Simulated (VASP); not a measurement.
# HfPbO3 (Pm-3m) in VASP: further runs, part 2 of 2

VASP 6.6.1. Earlier steps stand in the parts before.

## 3. Relaxation of cell and atoms, r2SCAN

This run uses another cell than the first one, of 14.35 Å³/atom, 1.017 times its volume.

POSCAR reads:

```
HfPbO3
1.0
    4.1554810000      0.0000000000      0.0000000000
    0.0000000000      4.1554810000      0.0000000000
    0.0000000000      0.0000000000      4.1554810000
Hf Pb O
1 1 3
Direct
    0.5000000000      0.5000000000      0.5000000000
    0.0000000000      0.0000000000      0.0000000000
    0.0000000000      0.5000000000      0.5000000000
    0.5000000000      0.0000000000      0.5000000000
    0.5000000000      0.5000000000      0.0000000000
```

INCAR.step1 reads:

```
SYSTEM = HfPbO3
PREC = Accurate ; ENCUT = 600
ISMEAR = 0 ; SIGMA = 0.02
LREAL = .FALSE. ; LASPH = .TRUE.
NELM = 100 ; GGA = PE
ALGO = Normal ; EDIFF = 1E-4
LWAVE = .TRUE. ; LCHARG = .FALSE.
```

INCAR.step2 reads:

```
SYSTEM = HfPbO3
PREC = Accurate ; ENCUT = 600
EDIFF = 1E-7 ; ISMEAR = 0
SIGMA = 0.02 ; LREAL = .FALSE.
LASPH = .TRUE. ; NELM = 100
ALGO = Normal ; ISIF = 3
LWAVE = .FALSE. ; LCHARG = .FALSE.
METAGGA = R2SCAN ; LMIXTAU = .TRUE.
IBRION = 2 ; NSW = 100
EDIFFG = -0.002 ; ISTART = 1
```

KPOINTS reads:

```
regular mesh
0
G
  6 6 6
  0 0 0
```

Potentials or basis: VASP PAW PBE potentials, release 64 (Hf_pv, Pb_d, O).

Run with:

```bash
$ cat potpaw_PBE.64/Hf_pv/POTCAR potpaw_PBE.64/Pb_d/POTCAR potpaw_PBE.64/O/POTCAR > POTCAR
$ cp INCAR.step1 INCAR
$ mpirun -np 1 vasp_std > vasp.out
$ cp INCAR.step2 INCAR
$ mpirun -np 1 vasp_std > vasp.out
```

OUTCAR:

```text
SYSTEM = HfPbO3
   PREC = Accurate
   ENCUT = 600
   EDIFF = 1E-7
   ISMEAR = 0
   LREAL = .FALSE.
   LASPH = .TRUE.
   NELM = 100
   ISIF = 3
   METAGGA = R2SCAN
   IBRION = 2
   NSW = 100
   EDIFFG = -0.002
   ISTART = 1

 ion  position               nearest neighbor table
   1  0.500  0.500  0.500-   3 2.08   4 2.08   5 2.08   5 2.08   4 2.08   3 2.08   2 3.60   2 3.60
                             2 3.60   2 3.60   2 3.60   2 3.60   2 3.60   2 3.60
   2  0.000  0.000  0.000-   3 2.94   4 2.94   5 2.94   3 2.94   4 2.94   3 2.94   5 2.94   3 2.94
                             4 2.94   5 2.94   4 2.94   5 2.94   1 3.60   1 3.60   1 3.60   1 3.60
   3  0.000  0.500  0.500-   1 2.08   1 2.08   2 2.94   2 2.94   2 2.94   2 2.94
   4  0.500  0.000  0.500-   1 2.08   1 2.08   2 2.94   2 2.94   2 2.94   2 2.94
   5  0.500  0.500  0.000-   1 2.08   1 2.08   2 2.94   2 2.94   2 2.94   2 2.94

  LATTYP: Found a simple cubic cell.
 ALAT       =     4.1554810000

  Lattice vectors:

 A1 = (   4.1554810000,   0.0000000000,   0.0000000000)
 A2 = (   0.0000000000,   4.1554810000,   0.0000000000)
 A3 = (   0.0000000000,   0.0000000000,   4.1554810000)

Analysis of symmetry for initial positions (statically):
=====================================================================
 Subroutine PRICEL returns:
 Original cell was already a primitive cell.

[... 177 lines left out ...]
  FORCE on cell =-STRESS in cart. coord.  units (eV):
  Direction    XX          YY          ZZ          XY          YZ          ZX
  --------------------------------------------------------------------------------------
  -------------------------------------------------------------------------------------
  Total       -2.1438460     -2.1438460     -2.1438460     -0.0000000      0.0000000     -0.0000000
  in kB      -47.8674462    -47.8674462    -47.8674462     -0.0000000      0.0000000     -0.0000000
  external PRESSURE =     -47.8674462 kB  Pullay stress =       0.0000000 kB
[... 98 lines left out ...]
  FREE ENERGIE OF THE ION-ELECTRON SYSTEM (eV)
  ---------------------------------------------------
  free  energy   TOTEN  =      -133.3580315661 eV

  energy  without entropy=     -133.3580315661  energy(sigma->0) =     -133.35803157

[... ionic steps 4 to 12 ...]

--------------------------------------- Ionic step       13  -------------------------------------------

 number of electron      41.9999990 magnetization

------------------------ aborting loop because EDIFF is reached ----------------------------------------
[... 73 lines left out ...]
--------------------------------------- Ionic step       15  -------------------------------------------

 number of electron      41.9999990 magnetization

 Free energy of the ion-electron system (eV)
  ---------------------------------------------------
  ext. energy  EPLUGINS =         0.00000000
  ---------------------------------------------------
  free energy    TOTEN  =      -133.35802719 eV

  energy without entropy =     -133.35802719  energy(sigma->0) =     -133.35802719

 E-fermi :   4.0361     XC(G=0): -11.7447

 val. band max:        3.9367751570   @ k =   0.5000   0.0000   0.0000
 cond. band min:       6.8791145332   @ k =   0.5000   0.0000   0.0000
 fundamental gap:      2.9423393762
 Fermi energy:         4.0360776079

 k-point     1 :       0.0000    0.0000    0.0000
  band No.  band energies     occupation
      1     -25.6661      2.00000
      2     -25.6661      2.00000
      3     -25.6661      2.00000
      4     -14.2296      2.00000
      5     -13.5034      2.00000
      6     -13.5034      2.00000
[... 581 lines left out ...]
  FREE ENERGIE OF THE ION-ELECTRON SYSTEM (eV)
  ---------------------------------------------------
  free  energy   TOTEN  =      -133.3580271938 eV

  energy  without entropy=     -133.3580271938  energy(sigma->0) =     -133.35802719

 reached required accuracy - stopping structural energy minimisation
```

OUTCAR.step1:

```text
SYSTEM = HfPbO3
   PREC = Accurate
   ENCUT = 600
   ISMEAR = 0
   LREAL = .FALSE.
   LASPH = .TRUE.
[... 789 lines left out ...]
      0.00000      2.07774      2.07774         0.000000      0.000000      0.000000
      2.07774      0.00000      2.07774         0.000000      0.000000      0.000000
      2.07774      2.07774      0.00000         0.000000      0.000000      0.000000
 -----------------------------------------------------------------------------------
    total drift:                                0.000000      0.000000      0.000000

  FREE ENERGIE OF THE ION-ELECTRON SYSTEM (eV)
  ---------------------------------------------------
  free  energy   TOTEN  =       -41.0964945516 eV

  energy  without entropy=      -41.0964945516  energy(sigma->0) =      -41.09649455
```

OSZICAR.step1:

```text
N       E                     dE             d eps       ncg     rms          rms(c)
DAV:   1     0.453588897628E+03    0.45359E+03   -0.24170E+04  1000   0.207E+03
DAV:   2    -0.248555664520E+01   -0.45607E+03   -0.44508E+03  1169   0.515E+02
DAV:   3    -0.474777721659E+02   -0.44992E+02   -0.44668E+02  1191   0.158E+02
DAV:   4    -0.491407624650E+02   -0.16630E+01   -0.16581E+01  1223   0.322E+01
DAV:   5    -0.491930826525E+02   -0.52320E-01   -0.52291E-01  1412   0.564E+00    0.612E+01
DAV:   6    -0.413000330610E+02    0.78930E+01   -0.47412E+01  1266   0.423E+01    0.526E+01
DAV:   7    -0.411580809619E+02    0.14195E+00   -0.31062E+00  1170   0.113E+01    0.334E+01
DAV:   8    -0.411155470314E+02    0.42534E-01   -0.42055E-01  1392   0.695E+00    0.782E+00
DAV:   9    -0.410963049400E+02    0.19242E-01   -0.14151E-01  1261   0.232E+00    0.125E+00
DAV:  10    -0.410963155496E+02   -0.10610E-04   -0.58658E-03  1426   0.990E-01    0.385E-01
DAV:  11    -0.410965213193E+02   -0.20577E-03   -0.85749E-04  1489   0.306E-01    0.141E-01
DAV:  12    -0.410964945516E+02    0.26768E-04   -0.11472E-04   610   0.169E-01
   1 F= -.41096495E+02 E0= -.41096495E+02  d E =-.799653E-46
```

It took 16 min on 1 thread of Intel Xeon Platinum 8259CL at 2.50GHz (Skylake/Cascade Lake), shared host; peak memory 0.26 GiB.

Results:

```
Free energy                            : -133.3580 eV
Relaxed volume                         : 13.96 Å³/atom
Relaxed cell                           : a = 4.118 Å, b = 4.118 Å, c = 4.118 Å, α = 90.00°, β = 90.00°, γ = 90.00°
Space group after relaxing (to 0.05 Å) : Pm-3m (No. 221)
Energy gained by relaxing              : 6.1 meV/atom
Ionic steps                            : 15
Pressure after relaxing                : 0.0 GPa
Band gap on the k mesh                 : 2.94 eV, direct
```

Step by step:
| step | energy change (eV) | largest force (eV/Å) | pressure (GPa) | volume (Å³) |
| --- | --- | --- | --- | --- |
| 1 | 0.0000 | 0.0000 | -4.79 | 71.76 |
| 2 | 0.0198 | 0.0000 | 6.99 | 67.40 |
| 3 | -0.0303 | 0.0000 | 0.03 | 69.79 |
| 4 | -0.0303 | 0.0000 | -0.08 | 69.83 |
| 5 | -0.0303 | 0.0000 | -0.08 | 69.83 |
| 6 | -0.0303 | 0.0000 | -0.08 | 69.83 |
| 7 | -0.0303 | 0.0000 | -0.07 | 69.83 |
| 8 | -0.0303 | 0.0000 | -0.07 | 69.83 |
| 9 | -0.0303 | 0.0000 | -0.07 | 69.83 |
| 10 | -0.0303 | 0.0000 | -0.07 | 69.83 |
| 11 | -0.0303 | 0.0000 | -0.07 | 69.83 |
| 12 | -0.0303 | 0.0000 | -0.06 | 69.83 |
| 13 | -0.0303 | 0.0000 | -0.06 | 69.82 |
| 14 | -0.0303 | 0.0000 | -0.06 | 69.82 |
| 15 | -0.0303 | 0.0000 | -0.02 | 69.81 |

Final structure:
```
Hf Pb O
1.0
     4.11757    0.00000    0.00000
     0.00000    4.11757    0.00000
     0.00000    0.00000    4.11757
Hf Pb O
1 1 3
Cartesian
  2.0588 2.0588 2.0588
  0.0000 0.0000 0.0000
  4.1176 2.0588 2.0588
  2.0588 0.0000 2.0588
  2.0588 2.0588 4.1176
```

Caveat: the PAW data sets were made with another functional, which shifts forces and pressure a little; spin-orbit coupling is left out, which as a rule narrows the gap of such compounds by several tenths of an eV.

## 4. Single point, r2SCAN

This run uses another cell than the first one, of 14.35 Å³/atom, 1.017 times its volume.

POSCAR is that of step 3.

INCAR.step1 reads:

```
SYSTEM = HfPbO3
ALGO = Normal
EDIFF = 1E-4
ENCUT = 520
GGA = PE
ISMEAR = 0
LASPH = .True.
LCHARG = .False.
LREAL = .False.
LWAVE = .True.
NBANDS = 29
NELM = 100
PREC = Accurate
SIGMA = 0.1
```

INCAR.step2 reads:

```
SYSTEM = HfPbO3
ALGO = Normal
EDIFF = 1E-6
ENCUT = 520
ISIF = 2
ISMEAR = 0
ISTART = 1
LASPH = .True.
LCHARG = .True.
LELF = .True.
LMIXTAU = .True.
LREAL = .False.
LVHAR = .True.
LWAVE = .False.
METAGGA = R2SCAN
NBANDS = 29
NELM = 100
PREC = Accurate
SIGMA = 0.1
```

KPOINTS reads:

```
k-points
0
Gamma
  4 4 4
  0 0 0
```

Potentials or basis: VASP PAW PBE potentials, release 64 (Hf_pv, Pb_d, O).

Run with:

```bash
$ cat potpaw_PBE.64/Hf_pv/POTCAR potpaw_PBE.64/Pb_d/POTCAR potpaw_PBE.64/O/POTCAR > POTCAR
$ cp INCAR.step1 INCAR
$ mpirun -np 1 vasp_std > vasp.out
$ cp INCAR.step2 INCAR
$ mpirun -np 1 vasp_std > vasp.out
```

OUTCAR:

```text
SYSTEM = HfPbO3
   EDIFF = 1E-6
   ENCUT = 520
   ISIF = 2
   ISMEAR = 0
   ISTART = 1
   LASPH = .True.
   LREAL = .False.
   METAGGA = R2SCAN
   NELM = 100
   PREC = Accurate

 ion  position               nearest neighbor table
   1  0.500  0.500  0.500-   3 2.08   4 2.08   5 2.08   5 2.08   4 2.08   3 2.08   2 3.60   2 3.60
                             2 3.60   2 3.60   2 3.60   2 3.60   2 3.60   2 3.60
   2  0.000  0.000  0.000-   3 2.94   4 2.94   5 2.94   3 2.94   4 2.94   3 2.94   5 2.94   3 2.94
                             4 2.94   5 2.94   4 2.94   5 2.94   1 3.60   1 3.60   1 3.60   1 3.60
   3  0.000  0.500  0.500-   1 2.08   1 2.08   2 2.94   2 2.94   2 2.94   2 2.94
   4  0.500  0.000  0.500-   1 2.08   1 2.08   2 2.94   2 2.94   2 2.94   2 2.94
   5  0.500  0.500  0.000-   1 2.08   1 2.08   2 2.94   2 2.94   2 2.94   2 2.94

  LATTYP: Found a simple cubic cell.
 ALAT       =     4.1554810000

  Lattice vectors:

 A1 = (   4.1554810000,   0.0000000000,   0.0000000000)
 A2 = (   0.0000000000,   4.1554810000,   0.0000000000)
 A3 = (   0.0000000000,   0.0000000000,   4.1554810000)

Analysis of symmetry for initial positions (statically):
[... 166 lines left out ...]
 E-fermi :   4.1233     XC(G=0): -11.5908

 val. band max:        3.6910987798   @ k =   0.5000   0.5000   0.0000
 cond. band min:       6.5620869391   @ k =   0.5000   0.0000   0.0000
 fundamental gap:      2.8709881593
 Fermi energy:         4.1232572447

 k-point     1 :       0.0000    0.0000    0.0000
  band No.  band energies     occupation
      1     -26.0478      2.00000
      2     -26.0478      2.00000
      3     -26.0478      2.00000
      4     -14.3413      2.00000
      5     -13.6482      2.00000
      6     -13.6482      2.00000
[... 309 lines left out ...]
     28      15.0105      0.00000
     29      15.0105      0.00000

------------------------ aborting loop because EDIFF is reached ----------------------------------------

  FORCE on cell =-STRESS in cart. coord.  units (eV):
  Direction    XX          YY          ZZ          XY          YZ          ZX
  --------------------------------------------------------------------------------------
  -------------------------------------------------------------------------------------
  Total       -2.0615590     -2.0615590     -2.0615590     -0.0000000      0.0000000     -0.0000000
  in kB      -46.0301559    -46.0301559    -46.0301559     -0.0000000      0.0000000     -0.0000000
  external PRESSURE =     -46.0301559 kB  Pullay stress =       0.0000000 kB

 VOLUME and BASIS-vectors are now :
 -----------------------------------------------------------------------------
  energy-cutoff  :      520.00
  volume of cell :       71.76
      direct lattice vectors                 reciprocal lattice vectors
     4.155481000  0.000000000  0.000000000     0.240646029  0.000000000  0.000000000
     0.000000000  4.155481000  0.000000000     0.000000000  0.240646029  0.000000000
     0.000000000  0.000000000  4.155481000     0.000000000  0.000000000  0.240646029

 POSITION                                       TOTAL-FORCE (eV/Angst)
 -----------------------------------------------------------------------------------
      2.07774      2.07774      2.07774         0.000000      0.000000      0.000000
      0.00000      0.00000      0.00000         0.000000      0.000000      0.000000
      0.00000      2.07774      2.07774         0.000000      0.000000      0.000000
      2.07774      0.00000      2.07774         0.000000      0.000000      0.000000
      2.07774      2.07774      0.00000         0.000000      0.000000      0.000000
 -----------------------------------------------------------------------------------
    total drift:                                0.000000     -0.000000     -0.000000

  FREE ENERGIE OF THE ION-ELECTRON SYSTEM (eV)
  ---------------------------------------------------
  free  energy   TOTEN  =      -133.3076848517 eV

  energy  without entropy=     -133.3076848516  energy(sigma->0) =     -133.30768485
```

OSZICAR.step1:

```text
N       E                     dE             d eps       ncg     rms          rms(c)
DAV:   1     0.408080542971E+03    0.40808E+03   -0.21603E+04   580   0.158E+03
DAV:   2    -0.164589555145E+01   -0.40973E+03   -0.38772E+03   618   0.438E+02
DAV:   3    -0.474448361039E+02   -0.45799E+02   -0.44696E+02   731   0.145E+02
DAV:   4    -0.491345119821E+02   -0.16897E+01   -0.16859E+01   700   0.286E+01
DAV:   5    -0.491883660257E+02   -0.53854E-01   -0.53828E-01   756   0.496E+00    0.613E+01
DAV:   6    -0.413195510219E+02    0.78688E+01   -0.37069E+01   732   0.363E+01    0.514E+01
DAV:   7    -0.411414228164E+02    0.17813E+00   -0.25654E+00   658   0.939E+00    0.332E+01
DAV:   8    -0.410965619378E+02    0.44861E-01   -0.37840E-01   769   0.629E+00    0.950E+00
DAV:   9    -0.410761690130E+02    0.20393E-01   -0.96657E-02   713   0.206E+00    0.189E+00
DAV:  10    -0.410762685075E+02   -0.99495E-04   -0.29236E-03   790   0.732E-01    0.725E-01
DAV:  11    -0.410764676175E+02   -0.19911E-03   -0.69158E-04   815   0.294E-01    0.341E-02
DAV:  12    -0.410764722627E+02   -0.46452E-05   -0.68627E-05   420   0.128E-01
   1 F= -.41076472E+02 E0= -.41076472E+02  d E =-.295273E-10
```

Wall time 77 s (1 thread of Intel Xeon Platinum 8259CL at 2.50GHz (Skylake/Cascade Lake), shared host); peak memory 0.19 GiB.

What came out:

```
Free energy            : -133.3077 eV
Pressure               : -4.6 GPa
Band gap on the k mesh : 2.87 eV, indirect (least direct gap 2.92 eV)
```

Caveat: the PAW data sets were made with another functional, which shifts forces and pressure a little; spin-orbit coupling is left out, which as a rule narrows the gap of such compounds by several tenths of an eV. A k mesh can miss the band edges.

## 5. The runs side by side

```csv
task,cell,k mesh,cutoff (eV),smearing,gap on the mesh (eV),pressure (GPa)
single point,"Pm-3m, 14.11 Å³/atom",6 × 6 × 6,520,gaussian 0.02 eV,2.93,-1.8
relaxation of cell and atoms,relaxed,6 × 6 × 6,600,gaussian 0.02 eV,2.94,0.0
single point,"Pm-3m, 14.35 Å³/atom",4 × 4 × 4,520,gaussian 0.1 eV,2.87,-4.6
```

Alike in all rows: level r2SCAN; potentials or basis VASP PAW PBE potentials, release 64 (Hf_pv, Pb_d, O); no spin polarisation.

Caveats: the PAW data sets were made with another functional, which shifts forces and pressure a little; spin-orbit coupling is left out, which as a rule narrows the gap of such compounds by several tenths of an eV.

Total energies depend on the potentials used, so only differences within one code and one set of settings carry meaning.
